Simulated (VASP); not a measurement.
# ScHg (Pm-3m) in VASP: a series of runs, part 2 of 2

VASP 6.6.1. Earlier steps stand in the parts before.

## Step 5: Single point, PBEsol

This run uses another cell than the first one, of 21.17 Å³/atom.

Contents of INCAR:

```
PREC     = Accurate       # precision mode
ENCUT    = 520            # plane-wave cutoff, eV
EDIFF    = 1E-6           # SCF threshold, eV
ISMEAR   = -1             # smearing method
SIGMA    = 0.05           # smearing width, eV
LREAL    = F              # projectors in reciprocal space
LASPH    = T              # aspherical terms in the spheres
NELM     = 80             # most SCF steps
ALGO     = Normal         # electronic algorithm
ISIF     = 2              # what is computed and relaxed
LWAVE    = F              # write WAVECAR
LCHARG   = T              # write CHGCAR
GGA      = PS             # functional
LELF     = T              # ELF
LVHAR    = T            
NBANDS   = 18             # bands
```

Contents of KPOINTS:

```
Automatic mesh
0
Gamma
  13 13 13
```

Contents of POSCAR:

```
ScHg
1.0
    3.4852203386      0.0000000000      0.0000000000
    0.0000000000      3.4852203386      0.0000000000
    0.0000000000      0.0000000000      3.4852203386
Sc Hg
1 1
Direct
    0.5000000000      0.5000000000      0.5000000000
    0.0000000000      0.0000000000      0.0000000000
```

Potentials or basis: VASP PAW PBE potentials, release 64 (Sc_sv, Hg).

Command:

```sh
$ cat potpaw_PBE.64/Sc_sv/POTCAR potpaw_PBE.64/Hg/POTCAR > POTCAR
$ mpirun -np 1 vasp_std > vasp.out
```

OUTCAR:

```text
PREC = Accurate
   ENCUT = 520
   EDIFF = 1E-6
   ISMEAR = -1
   LREAL = F
   LASPH = T
   NELM = 80
   ISIF = 2
   GGA = PS

 ion  position               nearest neighbor table
   1  0.500  0.500  0.500-   2 3.02   2 3.02   2 3.02   2 3.02   2 3.02   2 3.02   2 3.02   2 3.02

   2  0.000  0.000  0.000-   1 3.02   1 3.02   1 3.02   1 3.02   1 3.02   1 3.02   1 3.02   1 3.02

  LATTYP: Found a simple cubic cell.
 ALAT       =     3.4852203386

  Lattice vectors:

 A1 = (   3.4852203386,   0.0000000000,   0.0000000000)
 A2 = (   0.0000000000,   3.4852203386,   0.0000000000)
 A3 = (   0.0000000000,   0.0000000000,   3.4852203386)

Analysis of symmetry for initial positions (statically):
=====================================================================
 Subroutine PRICEL returns:
 Original cell was already a primitive cell.

 Routine SETGRP: Setting up the symmetry group for a
 simple cubic supercell.

 Subroutine GETGRP returns: Found 48 space group operations
 (whereof 48 operations were pure point group operations)
 out of a pool of 48 trial point group operations.

The static configuration has the point symmetry O_h .

Analysis of symmetry for dynamics (positions and initial velocities):
=====================================================================
 Subroutine PRICEL returns:
 Original cell was already a primitive cell.

 Routine SETGRP: Setting up the symmetry group for a
 simple cubic supercell.

 Subroutine GETGRP returns: Found 48 space group operations
 (whereof 48 operations were pure point group operations)
 out of a pool of 48 trial point group operations.

The dynamic configuration has the point symmetry O_h .

 Subroutine INISYM returns: Found 48 space group operations
 (whereof 48 operations are pure point group operations),
 and found     1 'primitive' translations

[... 109 lines left out ...]
   ISMEAR =    -1;   SIGMA  =   0.05  broadening in eV -4-tet -1-fermi 0-gaus
   EFERMI_NEDOS =   21; number of points for ismear=-14 and -15
   IALGO  =     38    algorithm
   IMIX   =      4    mixing-type and parameters
     AMIX     =   0.40;   BMIX     =  1.00
     AMIX_MAG =   1.60;   BMIX_MAG =  1.00
  volume/ion in A,a.u.               =      21.17       142.84
  Fermi-wavevector in a.u.,A,eV,Ry     =   1.335838  2.524368 24.279104  1.784464
  Thomas-Fermi vector in A             =   2.464511
   LORBIT       =      0    0 simple, 1 ext, 2 COOP (PROOUT), +10 PAW based schemes
   GGA     = PS    functional components
   LHFCALC =     F    Hartree Fock is set to
   AEXX    =    0.0000 exact exchange contribution
   IVDW    =     0    specifies the selected vdW correction
   LEPSILON=     F    determine dielectric tensor
   LRPA    =     F    only Hartree local field effects (RPA)
 non-spin polarized calculation
  energy-cutoff  :      520.00
  volume of cell :       42.33
 maximum number of plane-waves:      1165
 NGX is ok and might be reduce to    28
   NGX = 13   NGY = 13   NGZ = 13

 number of electron      22.9999998 magnetization

 Free energy of the ion-electron system (eV)
  ---------------------------------------------------
  ext. energy  EPLUGINS =         0.00000000
  ---------------------------------------------------
  free energy    TOTEN  =        -8.26322023 eV

  energy without entropy =       -8.24522576  energy(sigma->0) =       -8.25422299

 E-fermi :   4.4017     XC(G=0): -11.1555

 val. band max:        4.3902276849   @ k =   0.3077   0.2308   0.0769
 cond. band min:       4.4075169044   @ k =   0.3077   0.2308   0.1538
 fundamental gap:      0.0172892195
 Fermi energy:         4.4016620638

 k-point     1 :       0.0000    0.0000    0.0000
  band No.  band energies     occupation
      1     -45.5084      2.00000
      2     -24.1667      2.00000
      3     -24.1667      2.00000
      4     -24.1667      2.00000
      5      -4.2071      2.00000
      6      -3.5772      2.00000
[... 481 lines left out ...]
      5      -3.4253      2.00000
      6      -3.3780      2.00000
[... 10 lines left out ...]
     17       9.0705      0.00000
     18      11.9697      0.00000

 [... further k-points ...]

------------------------ aborting loop because EDIFF is reached ----------------------------------------

  FORCE on cell =-STRESS in cart. coord.  units (eV):
  Direction    XX          YY          ZZ          XY          YZ          ZX
  --------------------------------------------------------------------------------------
  -------------------------------------------------------------------------------------
  Total       -0.3016829     -0.3016829     -0.3016829     -0.0000000     -0.0000000      0.0000000
  in kB      -11.4174863    -11.4174863    -11.4174863     -0.0000000     -0.0000000      0.0000000
  external PRESSURE =     -11.4174863 kB  Pullay stress =       0.0000000 kB

 VOLUME and BASIS-vectors are now :
 -----------------------------------------------------------------------------
  energy-cutoff  :      520.00
  volume of cell :       42.33
      direct lattice vectors                 reciprocal lattice vectors
     3.485220339  0.000000000  0.000000000     0.286925905  0.000000000  0.000000000
     0.000000000  3.485220339  0.000000000     0.000000000  0.286925905  0.000000000
     0.000000000  0.000000000  3.485220339     0.000000000  0.000000000  0.286925905

 POSITION                                       TOTAL-FORCE (eV/Angst)
 -----------------------------------------------------------------------------------
      1.74261      1.74261      1.74261         0.000000      0.000000      0.000000
      0.00000      0.00000      0.00000         0.000000      0.000000      0.000000
 -----------------------------------------------------------------------------------
    total drift:                                0.000000      0.000000      0.000000

  FREE ENERGIE OF THE ION-ELECTRON SYSTEM (eV)
  ---------------------------------------------------
  free  energy   TOTEN  =        -8.2632202286 eV

  energy  without entropy=       -8.2452257556  energy(sigma->0) =       -8.25422299
```

OSZICAR:

```text
N       E                     dE             d eps       ncg     rms          rms(c)
DAV:   1     0.248183206117E+03    0.24818E+03   -0.11876E+04  3048   0.133E+03
DAV:   2     0.146451570185E+01   -0.24672E+03   -0.24061E+03  3096   0.411E+02
DAV:   3    -0.921031161452E+01   -0.10675E+02   -0.10465E+02  3908   0.104E+02
DAV:   4    -0.939574960585E+01   -0.18544E+00   -0.18076E+00  4026   0.136E+01
DAV:   5    -0.939847052653E+01   -0.27209E-02   -0.27204E-02  3926   0.148E+00    0.731E+00
DAV:   6    -0.837025012333E+01    0.10282E+01   -0.22480E+00  3938   0.168E+01    0.290E+00
DAV:   7    -0.827208025489E+01    0.98170E-01   -0.34486E-01  3978   0.572E+00    0.177E+00
DAV:   8    -0.826420811104E+01    0.78721E-02   -0.21532E-02  3926   0.176E+00    0.404E-01
DAV:   9    -0.826337587626E+01    0.83223E-03   -0.67705E-03  3956   0.816E-01    0.957E-02
DAV:  10    -0.826322142998E+01    0.15445E-03   -0.14392E-03  3922   0.422E-01    0.369E-02
DAV:  11    -0.826322114297E+01    0.28702E-06   -0.10960E-04  3910   0.129E-01    0.153E-02
DAV:  12    -0.826322022865E+01    0.91432E-06   -0.41109E-06  3638   0.235E-02
   1 F= -.82632202E+01 E0= -.82542230E+01  d E =-.179945E-01
```

stdout:

```text
POSCAR found type information on POSCAR ScHg
 POSCAR found :  2 types and       2 ions
 scaLAPACK will be used
 -----------------------------------------------------------------------------
|                                                                             |
|                                                                             |
|     You enforced a specific xc type in the INCAR file but a different       |
|     I HOPE YOU KNOW WHAT YOU ARE DOING!                                     |
|                                                                             |
 -----------------------------------------------------------------------------

 LDA part: xc-table for (Slater+PW92), standard interpolation
 POSCAR, INCAR and KPOINTS ok, starting setup
 FFT: planning ... GRIDC
 FFT: planning ... GRID_SOFT
 FFT: planning ... GRID
 WAVECAR not read
 entering main loop
```

Wall time 22 s (1 thread of Intel Xeon 6975P-C (Granite Rapids), shared host); peak memory 0.21 GiB.

What came out:

```
Free energy            : -8.2632 eV
Pressure               : -1.1 GPa
Band gap on the k mesh : zero (an odd number of electrons rules out a gap without spin polarisation)
```

Caveat: the PAW data sets were made with another functional, which shifts forces and pressure a little; spin-orbit coupling is left out, which moves the levels of the heavy elements.

## Step 6: The runs side by side

```csv
cell,gap on the mesh (eV),pressure (GPa)
"a = 3.451 Å, 2 atoms",none,1.5
"a = 3.468 Å, 2 atoms",none,0.2
"a = 3.485 Å, 2 atoms",none,-1.1
```

Alike in all rows: task single point; level PBEsol; potentials or basis VASP PAW PBE potentials, release 64 (Sc_sv, Hg); no spin polarisation; k mesh 13 × 13 × 13; cutoff (eV) 520; smearing fermi-dirac 0.05 eV.

Caveats: the PAW data sets were made with another functional, which shifts forces and pressure a little; spin-orbit coupling is left out, which moves the levels of the heavy elements.

Total energies depend on the potentials used, so only differences within one code and one set of settings carry meaning.
